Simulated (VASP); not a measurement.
# KCaF3 (P4/mmm) in VASP: single point with PBEsol

Aim: the single point of KCaF3 with PBEsol.

All numbers are computed with VASP 6.6.1; they aren't measurements. Logs are shortened: lines on timing, memory, paths and dates and some standing lists are left out, and cuts for length are marked.

**1. The cell of the first run**

Symmetry: P4/mmm, No. 123, tetragonal system. Conventional cell: a = 4.616 Å, b = 4.616 Å, c = 4.347 Å, α = 90.00°, β = 90.00°, γ = 90.00°. Within 4.4 Å of K (site symmetry 4/mmm) lie 12 F at 3.17 to 3.26 Å and 8 Ca at 3.92 Å and 2 K at 4.35 Å. Within 2.9 Å of Ca (site symmetry 4/mmm) lie 6 F at 2.17 to 2.31 Å. F (site symmetry mmm) has 2 Ca at 2.31 Å and 4 K at 3.17 Å and 8 F at 3.17 to 3.26 Å within 3.3 Å. F (site symmetry 4/mmm) has 2 Ca at 2.17 Å within 2.9 Å.

**2. Single point, PBEsol (strain +0.030 along x and y, -0.030 along z)**

File INCAR:

```
SYSTEM = KCaF3
PREC     = Accurate       ! precision mode
ENCUT    = 520            ! plane-wave cutoff, eV
EDIFF    = 1E-6           ! SCF threshold, eV
ISMEAR   = 0              ! smearing method
SIGMA    = 0.05           ! smearing width, eV
LREAL    = .FALSE.        ! projectors in reciprocal space
LASPH    = .TRUE.         ! aspherical terms in the spheres
NELM     = 100            ! most SCF steps
ALGO     = Normal         ! electronic algorithm
ISIF     = 2              ! what is computed and relaxed
LWAVE    = .FALSE.        ! write WAVECAR
LCHARG   = .TRUE.         ! write CHGCAR
GGA      = PS             ! functional
LELF     = .TRUE.         ! ELF
LVHAR    = .TRUE.       
NBANDS   = 28             ! bands
```

File KPOINTS:

```
regular mesh
0
G
  6 6 6
  0 0 0
```

File POSCAR:

```
KCaF3
1.0
    4.6161777800      0.0000000000      0.0000000000
    0.0000000000      4.6161777800      0.0000000000
    0.0000000000      0.0000000000      4.3472742200
K Ca F
1 1 3
Direct
    0.5000000000      0.5000000000      0.5000000000
    0.0000000000      0.0000000000      0.0000000000
    0.0000000000      0.5000000000      0.0000000000
    0.0000000000      0.0000000000      0.5000000000
    0.5000000000      0.0000000000      0.0000000000
```

Potentials or basis: VASP PAW PBE potentials, release 64 (K_sv, Ca_sv, F).

On the command line:

```
$ cat potpaw_PBE.64/K_sv/POTCAR potpaw_PBE.64/Ca_sv/POTCAR potpaw_PBE.64/F/POTCAR > POTCAR
$ mpirun -np 1 vasp_std > vasp.out
```

OUTCAR:

```text
SYSTEM = KCaF3
   PREC = Accurate
   ENCUT = 520
   EDIFF = 1E-6
   ISMEAR = 0
   LREAL = .FALSE.
   LASPH = .TRUE.
   NELM = 100
   ISIF = 2
   GGA = PS

 ion  position               nearest neighbor table
   1  0.500  0.500  0.500-
   2  0.000  0.000  0.000-   4 2.17   4 2.17   5 2.31   3 2.31   3 2.31   5 2.31
   3  0.000  0.500  0.000-   2 2.31   2 2.31
   4  0.000  0.000  0.500-   2 2.17   2 2.17
   5  0.500  0.000  0.000-   2 2.31   2 2.31

  LATTYP: Found a simple tetragonal cell.
 ALAT       =     4.6161777800
 C/A-ratio  =     0.9417475728

  Lattice vectors:

 A1 = (   4.6161777800,   0.0000000000,   0.0000000000)
 A2 = (   0.0000000000,   4.6161777800,   0.0000000000)
 A3 = (   0.0000000000,   0.0000000000,   4.3472742200)

Analysis of symmetry for initial positions (statically):
=====================================================================
 Subroutine PRICEL returns:
 Original cell was already a primitive cell.

 Routine SETGRP: Setting up the symmetry group for a
 simple tetragonal supercell.

 Subroutine GETGRP returns: Found 16 space group operations
 (whereof 16 operations were pure point group operations)
 out of a pool of 16 trial point group operations.

The static configuration has the point symmetry D_4h.

Analysis of symmetry for dynamics (positions and initial velocities):
=====================================================================
 Subroutine PRICEL returns:
 Original cell was already a primitive cell.

 Routine SETGRP: Setting up the symmetry group for a
 simple tetragonal supercell.

 Subroutine GETGRP returns: Found 16 space group operations
 (whereof 16 operations were pure point group operations)
 out of a pool of 16 trial point group operations.

The dynamic configuration has the point symmetry D_4h.

 Subroutine INISYM returns: Found 16 space group operations
 (whereof 16 operations are pure point group operations),
 and found     1 'primitive' translations

----------------------------------------------------------------------------------------

                                     Primitive cell

  volume of cell :      92.6365

  direct lattice vectors                    reciprocal lattice vectors
     4.616177780  0.000000000  0.000000000     0.216629438  0.000000000  0.000000000
     0.000000000  4.616177780  0.000000000     0.000000000  0.216629438  0.000000000
     0.000000000  0.000000000  4.347274220     0.000000000  0.000000000  0.230029197

  length of vectors
     4.616177780  4.616177780  4.347274220     0.216629438  0.216629438  0.230029197

  position of ions in fractional coordinates (direct lattice)
     0.500000000  0.500000000  0.500000000
     0.000000000  0.000000000  0.000000000
     0.000000000  0.500000000  0.000000000
     0.000000000  0.000000000  0.500000000
     0.500000000  0.000000000  0.000000000

  ion indices of the primitive-cell ions
   primitive index   ion index
                 1           1
                 2           2
                 3           3
                 4           4
                 5           5

----------------------------------------------------------------------------------------

 KPOINTS: regular mesh

Automatic generation of k-mesh.
 Grid dimensions read from file:
 generate k-points for:    6    6    6

 Generating k-lattice:

  Cartesian coordinates                     Fractional coordinates (reciprocal lattice)
     0.036104906  0.000000000  0.000000000     0.166666667  0.000000000  0.000000000
     0.000000000  0.036104906  0.000000000     0.000000000  0.166666667  0.000000000
     0.000000000  0.000000000  0.038338200     0.000000000  0.000000000  0.166666667

  Length of vectors
     0.036104906  0.036104906  0.038338200

  Shift w.r.t. Gamma in fractional coordinates (k-lattice)
     0.000000000  0.000000000  0.000000000

 Subroutine IBZKPT returns following result:
 ===========================================

 Found     40 irreducible k-points:

 Following reciprocal coordinates:
            Coordinates               Weight
  0.000000  0.000000  0.000000      1.000000
  0.166667  0.000000  0.000000      4.000000
  0.333333  0.000000  0.000000      4.000000
  0.500000  0.000000  0.000000      2.000000
  0.166667  0.166667  0.000000      4.000000
  0.333333  0.166667  0.000000      8.000000
[... 16 lines left out ...]
  0.333333  0.000000  0.333333      8.000000
  0.500000  0.000000  0.333333      4.000000
 [... further k-points ...]
   k-points           NKPTS =     40   k-points in BZ     NKDIM =     40   number of bands    NBANDS=     28
   number of dos      NEDOS =    301   number of ions     NIONS =      5
   total plane-waves  NPLWV =  41472
   dimension x,y,z NGX =    36 NGY =   36 NGZ =   32
   dimension x,y,z NGXF=    72 NGYF=   72 NGZF=   64
   ions per type =               1   1   3
   NGX,Y,Z   is equivalent  to a cutoff of  12.96, 12.96, 12.24 a.u.
   NGXF,Y,Z  is equivalent  to a cutoff of  25.93, 25.93, 24.47 a.u.
 SYSTEM =  KCaF3
   PREC   = accura    normal or accurate (medium, high low for compatibility)
   ISTART =      0    job   : 0-new  1-cont  2-samecut
   ICHARG =      2    charge: 1-file 2-atom 10-const
   ISPIN  =      1    spin polarized calculation?
   LNONCOLLINEAR =      F non collinear calculations
   LSORBIT =      F    spin-orbit coupling
   LASPH  =      T    aspherical Exc in radial PAW
   ENCUT  =  520.0 eV  38.22 Ry    6.18 a.u.   8.58  8.58  8.08*2*pi/ulx,y,z
   NELM   =    100;   NELMIN=  2; NELMDL= -5     # of ELM steps
   EDIFF  = 0.1E-05   stopping-criterion for ELM
   LREAL  =      F    real-space projection
   EDIFFG = 0.1E-04   stopping-criterion for IOM
   NSW    =      0    number of steps for IOM
   IBRION =     -1    ionic relax: 0-MD 1-quasi-New 2-CG
   NFREE  =      0    steps in history (QN), initial steepest desc. (CG)
   ISIF   =      2    stress and relaxation
   ISYM   =      2    0-nonsym 1-usesym 2-fastsym
   POTIM  = 0.5000    time-step for ionic-motion
   TEBEG  =    0.0;   TEEND  =   0.0 temperature during run
   PSTRESS=    0.0 pullay stress
   NELECT =      40.0000    total number of electrons
   NUPDOWN=      -1.0000    fix difference up-down
   EMIN   =  10.00;   EMAX   =-10.00  energy-range for DOS
   EFERMI =   0.00;   METHOD = LEGACY
   ISMEAR =     0;   SIGMA  =   0.05  broadening in eV -4-tet -1-fermi 0-gaus
   EFERMI_NEDOS =   21; number of points for ismear=-14 and -15
   IALGO  =     38    algorithm
   IMIX   =      4    mixing-type and parameters
     AMIX     =   0.40;   BMIX     =  1.00
     AMIX_MAG =   1.60;   BMIX_MAG =  1.00
  volume/ion in A,a.u.               =      18.53       125.03
  Fermi-wavevector in a.u.,A,eV,Ry     =   1.237373  2.338297 20.831786  1.531093
  Thomas-Fermi vector in A             =   2.371943
   LORBIT       =      0    0 simple, 1 ext, 2 COOP (PROOUT), +10 PAW based schemes
   GGA     = PS    functional components
   LHFCALC =     F    Hartree Fock is set to
   AEXX    =    0.0000 exact exchange contribution
   IVDW    =     0    specifies the selected vdW correction
   LEPSILON=     F    determine dielectric tensor
   LRPA    =     F    only Hartree local field effects (RPA)
 non-spin polarized calculation
 Gauss-broadening in eV      SIGMA  =   0.05
  energy-cutoff  :      520.00
  volume of cell :       92.64
 maximum number of plane-waves:      2520
 NGX is ok and might be reduce to    36
   NGX = 17   NGY = 17   NGZ = 17

 number of electron      40.0000034 magnetization

 Free energy of the ion-electron system (eV)
  ---------------------------------------------------
  ext. energy  EPLUGINS =         0.00000000
  ---------------------------------------------------
  free energy    TOTEN  =       -26.16706243 eV

  energy without entropy =      -26.16706243  energy(sigma->0) =      -26.16706243

 E-fermi :  -2.5235     XC(G=0):  -8.4897

 val. band max:       -2.7496053317   @ k =   0.5000   0.5000   0.5000
 cond. band min:       3.1206655948   @ k =   0.0000   0.0000   0.0000
 fundamental gap:      5.8702709265
 Fermi energy:        -2.5235309747

 k-point     1 :       0.0000    0.0000    0.0000
  band No.  band energies     occupation
      1     -38.2257      2.00000
      2     -29.3924      2.00000
      3     -21.9753      2.00000
      4     -21.6615      2.00000
      5     -21.6020      2.00000
      6     -19.4883      2.00000
[... 20 lines left out ...]
     27       8.0570      0.00000
     28       8.2428      0.00000

 k-point     2 :       0.1667    0.0000    0.0000
  band No.  band energies     occupation
      1     -38.2249      2.00000
      2     -29.3918      2.00000
      3     -21.9760      2.00000
      4     -21.7459      2.00000
      5     -21.6275      2.00000
      6     -19.4875      2.00000
[... 20 lines left out ...]
     27       8.1200      0.00000
     28       8.3645      0.00000

 k-point     3 :       0.3333    0.0000    0.0000
  band No.  band energies     occupation
      1     -38.2234      2.00000
      2     -29.3906      2.00000
      3     -21.9792      2.00000
      4     -21.9248      2.00000
      5     -21.6333      2.00000
      6     -19.4860      2.00000
[... 20 lines left out ...]
     27       8.0307      0.00000
     28       8.7016      0.00000

 k-point     4 :       0.5000    0.0000    0.0000
  band No.  band energies     occupation
      1     -38.2226      2.00000
      2     -29.3901      2.00000
      3     -22.0134      2.00000
      4     -21.9720      2.00000
      5     -21.6345      2.00000
      6     -19.4852      2.00000
[... 578 lines left out ...]
     27       7.9690      0.00000
     28       8.3547      0.00000

 k-point    23 :       0.3333    0.0000    0.3333
  band No.  band energies     occupation
      1     -38.2174      2.00000
      2     -29.3873      2.00000
      3     -22.4593      2.00000
      4     -21.9325      2.00000
      5     -21.6346      2.00000
      6     -19.4151      2.00000
[... 20 lines left out ...]
     27       7.9845      0.00000
     28       8.4800      0.00000

 k-point    24 :       0.5000    0.0000    0.3333
  band No.  band energies     occupation
      1     -38.2167      2.00000
      2     -29.3868      2.00000
      3     -22.4593      2.00000
      4     -22.0131      2.00000
      5     -21.6351      2.00000
      6     -19.4144      2.00000
[... 20 lines left out ...]
     27       7.9312      0.00000
     28       8.5735      0.00000

 [... further k-points ...]
[... 5 lines left out ...]
  --------------------------------------------------------------------------------------
  -------------------------------------------------------------------------------------
  Total       -2.7104896     -2.7104896      0.1435048      0.0000000     -0.0000000      0.0000000
  in kB      -46.8787739    -46.8787739      2.4819609      0.0000000     -0.0000000      0.0000000
  external PRESSURE =     -30.4251956 kB  Pullay stress =       0.0000000 kB

 VOLUME and BASIS-vectors are now :
 -----------------------------------------------------------------------------
  energy-cutoff  :      520.00
  volume of cell :       92.64
      direct lattice vectors                 reciprocal lattice vectors
     4.616177780  0.000000000  0.000000000     0.216629438  0.000000000  0.000000000
     0.000000000  4.616177780  0.000000000     0.000000000  0.216629438  0.000000000
     0.000000000  0.000000000  4.347274220     0.000000000  0.000000000  0.230029197

 POSITION                                       TOTAL-FORCE (eV/Angst)
 -----------------------------------------------------------------------------------
      2.30809      2.30809      2.17364         0.000000      0.000000      0.000000
      0.00000      0.00000      0.00000         0.000000      0.000000      0.000000
      0.00000      2.30809      0.00000         0.000000      0.000000      0.000000
      0.00000      0.00000      2.17364         0.000000      0.000000      0.000000
      2.30809      0.00000      0.00000         0.000000      0.000000      0.000000
 -----------------------------------------------------------------------------------
    total drift:                                0.000000      0.000000     -0.000000

  FREE ENERGIE OF THE ION-ELECTRON SYSTEM (eV)
  ---------------------------------------------------
  free  energy   TOTEN  =       -26.1670624339 eV

  energy  without entropy=      -26.1670624339  energy(sigma->0) =      -26.16706243
```

It took 1.8 min on 1 thread of Intel Xeon Platinum 8375C at 2.90GHz (Ice Lake), shared host; peak memory 0.25 GiB.

Results:

```yaml
Free_energy: -26.1671 eV
Pressure: -3.0 GPa
Band_gap_on_the_k_mesh: 5.87 eV (least direct gap 6.05 eV)
```

Levels at points of the mesh, in eV from the valence-band top:
```csv
k point,band 16,band 17,band 18,band 19,band 20,band 21,band 22,band 23,band 24,band 25
"(0.00, 0.00, 0.00)",-0.42,-0.28,-0.19,-0.19,-0.18,5.87,8.57,8.77,8.77,8.94
"(0.50, 0.00, 0.00)",-0.53,-0.50,-0.48,-0.29,-0.24,7.87,8.46,9.06,9.30,9.43
"(0.50, 0.50, 0.00)",-0.74,-0.55,-0.53,-0.53,-0.01,8.74,9.28,9.28,9.36,10.10
"(0.00, 0.00, 0.50)",-0.75,-0.73,-0.44,-0.24,-0.24,8.12,8.47,9.00,9.57,9.57
"(0.50, 0.00, 0.50)",-0.60,-0.50,-0.49,-0.49,-0.04,9.00,9.14,9.15,9.33,10.24
"(0.50, 0.50, 0.50)",-1.14,-1.08,-0.02,-0.02,0.00,9.48,9.53,9.53,9.65,9.85
```

Caveat: the cell differs from its parent crystal (strain +0.030 along x and y, -0.030 along z); the stress differs between the axes, so the cell is off its rest shape; the PAW data sets were made with another functional, which shifts forces and pressure a little. A k mesh can miss the band edges.
